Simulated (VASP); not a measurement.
# Na2LiScCl6 (Fm-3m) in VASP: single point with r2SCAN

Aim: the single point of Na2LiScCl6 with r2SCAN.

All numbers are computed with VASP 6.6.1; they aren't measurements. Logs are shortened: lines on timing, memory, paths and dates and some standing lists are left out, and cuts for length are marked.

### 1 The cell of the first run

The structure is cubic, space group Fm-3m (No. 225). Conventional cell: a = 9.982 Å, b = 9.982 Å, c = 9.982 Å, α = 90.00°, β = 90.00°, γ = 90.00°. Within 4.6 Å of Na (site symmetry -43m) lie 12 Cl at 3.53 Å and 4 Li at 4.32 Å and 4 Sc at 4.32 Å. Within 3.3 Å of Li (site symmetry m-3m) lie 6 Cl at 2.51 Å. Sc (site symmetry m-3m) has 6 Cl at 2.48 Å within 3.3 Å. Cl (site symmetry 4mm) has 1 Sc at 2.48 Å and 1 Li at 2.51 Å within 3.3 Å.

### 2 Single point, r2SCAN

Input file POSCAR:

```
Na2LiScCl6
1.0
    0.0000000000      4.9911110000      4.9911110000
    4.9911110000      0.0000000000      4.9911110000
    4.9911110000      4.9911110000      0.0000000000
Na Li Sc Cl
2 1 1 6
Direct
    0.7500000000      0.7500000000      0.7500000000
    0.2500000000      0.2500000000      0.2500000000
    0.5000000000      0.5000000000      0.5000000000
    0.0000000000      0.0000000000      0.0000000000
    0.7517940000      0.2482060000      0.2482060000
    0.2482060000      0.2482060000      0.7517940000
    0.2482060000      0.7517940000      0.7517940000
    0.2482060000      0.7517940000      0.2482060000
    0.7517940000      0.2482060000      0.7517940000
    0.7517940000      0.7517940000      0.2482060000
```

Input file INCAR.step1:

```
  PREC = Accurate
  ENCUT = 520
  ISMEAR = 0
  SIGMA = 0.01
  LREAL = False
  LASPH = True
  NELM = 100
  NBANDS = 46
  GGA = PE
  ALGO = Normal
  EDIFF = 1E-4
  LWAVE = True
  LCHARG = False
```

Input file INCAR.step2:

```
  PREC = Accurate
  ENCUT = 520
  EDIFF = 1E-6
  ISMEAR = 0
  SIGMA = 0.01
  LREAL = False
  LASPH = True
  NELM = 100
  ALGO = Normal
  ISIF = 2
  LWAVE = False
  LCHARG = True
  METAGGA = R2SCAN
  LMIXTAU = True
  LELF = True
  LVHAR = True
  NBANDS = 46
  ISTART = 1
```

Input file KPOINTS:

```
regular mesh
0
Gamma
  4 4 4
```

Potentials or basis: VASP PAW PBE potentials, release 64 (Na_pv, Li_sv, Sc_sv, Cl).

The run is started by

```
cat potpaw_PBE.64/Na_pv/POTCAR potpaw_PBE.64/Li_sv/POTCAR potpaw_PBE.64/Sc_sv/POTCAR potpaw_PBE.64/Cl/POTCAR > POTCAR
cp INCAR.step1 INCAR
mpirun -np 1 vasp_std > vasp.out
cp INCAR.step2 INCAR
mpirun -np 1 vasp_std > vasp.out
```

OUTCAR:

```text
PREC = Accurate
   ENCUT = 520
   EDIFF = 1E-6
   ISMEAR = 0
   LREAL = False
   LASPH = True
   NELM = 100
   ISIF = 2
   METAGGA = R2SCAN
   ISTART = 1

 ion  position               nearest neighbor table
   1  0.750  0.750  0.750-
   2  0.250  0.250  0.250-
   3  0.500  0.500  0.500-   5 2.51   6 2.51   7 2.51   8 2.51   9 2.51  10 2.51
   4  0.000  0.000  0.000-   5 2.48   6 2.48   7 2.48   8 2.48   9 2.48  10 2.48
   5  0.752  0.248  0.248-   4 2.48   3 2.51
   6  0.248  0.248  0.752-   4 2.48   3 2.51
   7  0.248  0.752  0.752-   4 2.48   3 2.51
   8  0.248  0.752  0.248-   4 2.48   3 2.51
   9  0.752  0.248  0.752-   4 2.48   3 2.51
  10  0.752  0.752  0.248-   4 2.48   3 2.51

  LATTYP: Found a face centered cubic cell.
 ALAT       =     9.9822220000

  Lattice vectors:

 A1 = (   0.0000000000,   4.9911110000,   4.9911110000)
 A2 = (   4.9911110000,   0.0000000000,   4.9911110000)
 A3 = (   4.9911110000,   4.9911110000,   0.0000000000)

Analysis of symmetry for initial positions (statically):
=====================================================================
 Subroutine PRICEL returns:
 Original cell was already a primitive cell.

 Routine SETGRP: Setting up the symmetry group for a
 face centered cubic supercell.

 Subroutine GETGRP returns: Found 48 space group operations
 (whereof 48 operations were pure point group operations)
 out of a pool of 48 trial point group operations.

The static configuration has the point symmetry O_h .

Analysis of symmetry for dynamics (positions and initial velocities):
=====================================================================
 Subroutine PRICEL returns:
 Original cell was already a primitive cell.

 Routine SETGRP: Setting up the symmetry group for a
 face centered cubic supercell.

 Subroutine GETGRP returns: Found 48 space group operations
 (whereof 48 operations were pure point group operations)
 out of a pool of 48 trial point group operations.

The dynamic configuration has the point symmetry O_h .

 Subroutine INISYM returns: Found 48 space group operations
 (whereof 48 operations are pure point group operations),
 and found     1 'primitive' translations

----------------------------------------------------------------------------------------

                                     Primitive cell

  volume of cell :     248.6690

  direct lattice vectors                    reciprocal lattice vectors
     0.000000000  4.991111000  4.991111000    -0.100178097  0.100178097  0.100178097
     4.991111000  0.000000000  4.991111000     0.100178097 -0.100178097  0.100178097
     4.991111000  4.991111000  0.000000000     0.100178097  0.100178097 -0.100178097

  length of vectors
     7.058496868  7.058496868  7.058496868     0.173513553  0.173513553  0.173513553

  position of ions in fractional coordinates (direct lattice)
     0.750000000  0.750000000  0.750000000
     0.250000000  0.250000000  0.250000000
     0.500000000  0.500000000  0.500000000
     0.000000000  0.000000000  0.000000000
     0.751794000  0.248206000  0.248206000
     0.248206000  0.248206000  0.751794000
     0.248206000  0.751794000  0.751794000
     0.248206000  0.751794000  0.248206000
     0.751794000  0.248206000  0.751794000
     0.751794000  0.751794000  0.248206000

  ion indices of the primitive-cell ions
   primitive index   ion index
                 1           1
                 2           2
                 3           3
                 4           4
                 5           5
                 6           6
                 7           7
                 8           8
                 9           9
                10          10

----------------------------------------------------------------------------------------

 KPOINTS: regular mesh

Automatic generation of k-mesh.
 Grid dimensions read from file:
 generate k-points for:    4    4    4

 Generating k-lattice:

  Cartesian coordinates                     Fractional coordinates (reciprocal lattice)
    -0.025044524  0.025044524  0.025044524     0.250000000  0.000000000  0.000000000
     0.025044524 -0.025044524  0.025044524     0.000000000  0.250000000  0.000000000
     0.025044524  0.025044524 -0.025044524     0.000000000  0.000000000  0.250000000

  Length of vectors
     0.043378388  0.043378388  0.043378388

  Shift w.r.t. Gamma in fractional coordinates (k-lattice)
     0.000000000  0.000000000  0.000000000

 Subroutine IBZKPT returns following result:
 ===========================================

 Found      8 irreducible k-points:

 Following reciprocal coordinates:
            Coordinates               Weight
  0.000000  0.000000  0.000000      1.000000
  0.250000  0.000000  0.000000      8.000000
  0.500000  0.000000  0.000000      4.000000
  0.250000  0.250000  0.000000      6.000000
  0.500000  0.250000  0.000000     24.000000
 -0.250000  0.250000  0.000000     12.000000
  0.500000  0.500000  0.000000      3.000000
 -0.250000  0.500000  0.250000      6.000000
   k-points           NKPTS =      8   k-points in BZ     NKDIM =      8   number of bands    NBANDS=     46
   number of dos      NEDOS =    301   number of ions     NIONS =     10
   total plane-waves  NPLWV = 157464
   dimension x,y,z NGX =    54 NGY =   54 NGZ =   54
   dimension x,y,z NGXF=   108 NGYF=  108 NGZF=  108
   ions per type =               2   1   1   6
   NGX,Y,Z   is equivalent  to a cutoff of  12.72, 12.72, 12.72 a.u.
   NGXF,Y,Z  is equivalent  to a cutoff of  25.44, 25.44, 25.44 a.u.
 SYSTEM =  unknown system
   PREC   = accura    normal or accurate (medium, high low for compatibility)
   ISTART =      1    job   : 0-new  1-cont  2-samecut
   ICHARG =      0    charge: 1-file 2-atom 10-const
   ISPIN  =      1    spin polarized calculation?
   LNONCOLLINEAR =      F non collinear calculations
   LSORBIT =      F    spin-orbit coupling
   LASPH  =      T    aspherical Exc in radial PAW
   ENCUT  =  520.0 eV  38.22 Ry    6.18 a.u.  13.12 13.12 13.12*2*pi/ulx,y,z
   NELM   =    100;   NELMIN=  2; NELMDL=  0     # of ELM steps
   EDIFF  = 0.1E-05   stopping-criterion for ELM
   LREAL  =      F    real-space projection
   EDIFFG = 0.1E-04   stopping-criterion for IOM
   NSW    =      0    number of steps for IOM
   IBRION =     -1    ionic relax: 0-MD 1-quasi-New 2-CG
   NFREE  =      0    steps in history (QN), initial steepest desc. (CG)
   ISIF   =      2    stress and relaxation
   ISYM   =      2    0-nonsym 1-usesym 2-fastsym
   POTIM  = 0.5000    time-step for ionic-motion
   TEBEG  =    0.0;   TEEND  =   0.0 temperature during run
   PSTRESS=    0.0 pullay stress
   NELECT =      70.0000    total number of electrons
   NUPDOWN=      -1.0000    fix difference up-down
   EMIN   =  10.00;   EMAX   =-10.00  energy-range for DOS
   EFERMI =   0.00;   METHOD = LEGACY
   ISMEAR =     0;   SIGMA  =   0.01  broadening in eV -4-tet -1-fermi 0-gaus
   EFERMI_NEDOS =   21; number of points for ismear=-14 and -15
   IALGO  =     38    algorithm
   IMIX   =      4    mixing-type and parameters
     AMIX     =   0.40;   BMIX     =  1.00
     AMIX_MAG =   1.60;   BMIX_MAG =  1.00
  volume/ion in A,a.u.               =      24.87       167.81
  Fermi-wavevector in a.u.,A,eV,Ry     =   1.072919  2.027523 15.662418  1.151155
  Thomas-Fermi vector in A             =   2.208703
   LORBIT       =      0    0 simple, 1 ext, 2 COOP (PROOUT), +10 PAW based schemes
   METAGGA = R2SCAN    functional components
   LHFCALC =     F    Hartree Fock is set to
   AEXX    =    0.0000 exact exchange contribution
   IVDW    =     0    specifies the selected vdW correction
   LEPSILON=     F    determine dielectric tensor
   LRPA    =     F    only Hartree local field effects (RPA)
 non-spin polarized calculation
 Gauss-broadening in eV      SIGMA  =   0.01
  energy-cutoff  :      520.00
  volume of cell :      248.67
 maximum number of plane-waves:      6735
 NGX is ok and might be reduce to    54
   NGX = 27   NGY = 27   NGZ = 27

 number of electron      70.0000034 magnetization

 Free energy of the ion-electron system (eV)
  ---------------------------------------------------
  ext. energy  EPLUGINS =         0.00000000
  ---------------------------------------------------
  free energy    TOTEN  =       -78.28059973 eV

  energy without entropy =      -78.28059973  energy(sigma->0) =      -78.28059973

 E-fermi :  -0.3862     XC(G=0):  -8.3376

 val. band max:       -0.5815218773   @ k =   0.0000   0.0000   0.0000
 cond. band min:       3.6572991183   @ k =   0.0000   0.0000   0.0000
 fundamental gap:      4.2388209956
 Fermi energy:        -0.3862196745

 k-point     1 :       0.0000    0.0000    0.0000
  band No.  band energies     occupation
      1     -50.8509      2.00000
      2     -45.7754      2.00000
      3     -28.4950      2.00000
      4     -28.4950      2.00000
      5     -28.4950      2.00000
      6     -23.9524      2.00000
[... 38 lines left out ...]
     45       8.2233      0.00000
     46       8.2233      0.00000

 k-point     2 :       0.2500    0.0000    0.0000
  band No.  band energies     occupation
      1     -50.8509      2.00000
      2     -45.7754      2.00000
      3     -28.4951      2.00000
      4     -28.4950      2.00000
      5     -28.4950      2.00000
      6     -23.9524      2.00000
[... 38 lines left out ...]
     45       8.4232      0.00000
     46       8.4232      0.00000

 k-point     3 :       0.5000    0.0000    0.0000
  band No.  band energies     occupation
      1     -50.8509      2.00000
      2     -45.7754      2.00000
      3     -28.4951      2.00000
      4     -28.4950      2.00000
      5     -28.4950      2.00000
      6     -23.9523      2.00000
[... 234 lines left out ...]
     45       8.2132      0.00000
     46       8.2954      0.00000

 k-point     8 :      -0.2500    0.5000    0.2500
  band No.  band energies     occupation
      1     -50.8509      2.00000
      2     -45.7754      2.00000
      3     -28.4951      2.00000
      4     -28.4951      2.00000
      5     -28.4950      2.00000
      6     -23.9526      2.00000
[... 38 lines left out ...]
     45       8.5931      0.00000
     46       8.6923      0.00000

------------------------ aborting loop because EDIFF is reached ----------------------------------------

  FORCE on cell =-STRESS in cart. coord.  units (eV):
  Direction    XX          YY          ZZ          XY          YZ          ZX
  --------------------------------------------------------------------------------------
  -------------------------------------------------------------------------------------
  Total       -1.2706684     -1.2706684     -1.2706684      0.0000000      0.0000000     -0.0000000
  in kB       -8.1869312     -8.1869312     -8.1869312      0.0000000      0.0000000     -0.0000000
  external PRESSURE =      -8.1869312 kB  Pullay stress =       0.0000000 kB

 VOLUME and BASIS-vectors are now :
 -----------------------------------------------------------------------------
  energy-cutoff  :      520.00
  volume of cell :      248.67
      direct lattice vectors                 reciprocal lattice vectors
     0.000000000  4.991111000  4.991111000    -0.100178097  0.100178097  0.100178097
     4.991111000  0.000000000  4.991111000     0.100178097 -0.100178097  0.100178097
     4.991111000  4.991111000  0.000000000     0.100178097  0.100178097 -0.100178097

 POSITION                                       TOTAL-FORCE (eV/Angst)
 -----------------------------------------------------------------------------------
      7.48667      7.48667      7.48667         0.000000      0.000000      0.000000
      2.49556      2.49556      2.49556        -0.000000      0.000000      0.000000
      4.99111      4.99111      4.99111         0.000000      0.000000      0.000000
      0.00000      0.00000      0.00000         0.000000      0.000000      0.000000
      2.47765      4.99111      4.99111         0.001611      0.000000      0.000000
      4.99111      4.99111      2.47765         0.000000      0.000000      0.001611
      7.50457      4.99111      4.99111        -0.001611      0.000000      0.000000
      4.99111      2.47765      4.99111         0.000000      0.001611      0.000000
      4.99111      7.50457      4.99111         0.000000     -0.001611      0.000000
      4.99111      4.99111      7.50457         0.000000      0.000000     -0.001611
 -----------------------------------------------------------------------------------
    total drift:                                0.000000     -0.000000      0.000000

  FREE ENERGIE OF THE ION-ELECTRON SYSTEM (eV)
  ---------------------------------------------------
  free  energy   TOTEN  =       -78.2805997252 eV

  energy  without entropy=      -78.2805997252  energy(sigma->0) =      -78.28059973
```

It took 7.7 min on 1 thread of AMD EPYC 9R14 (Zen 4), shared host; peak memory 0.43 GiB.

What came out:

| Property | Result |
| --- | --- |
| Free energy | -78.2806 eV |
| Band gap on the k mesh | 4.24 eV |

Caveat: the cutoff is under 1.25 times the usual one of these potentials, so pressure, stress and relaxed cells hold a basis-set (Pulay) error; the PAW data sets were made with another functional, which shifts forces and pressure a little. A k mesh can miss the band edges.
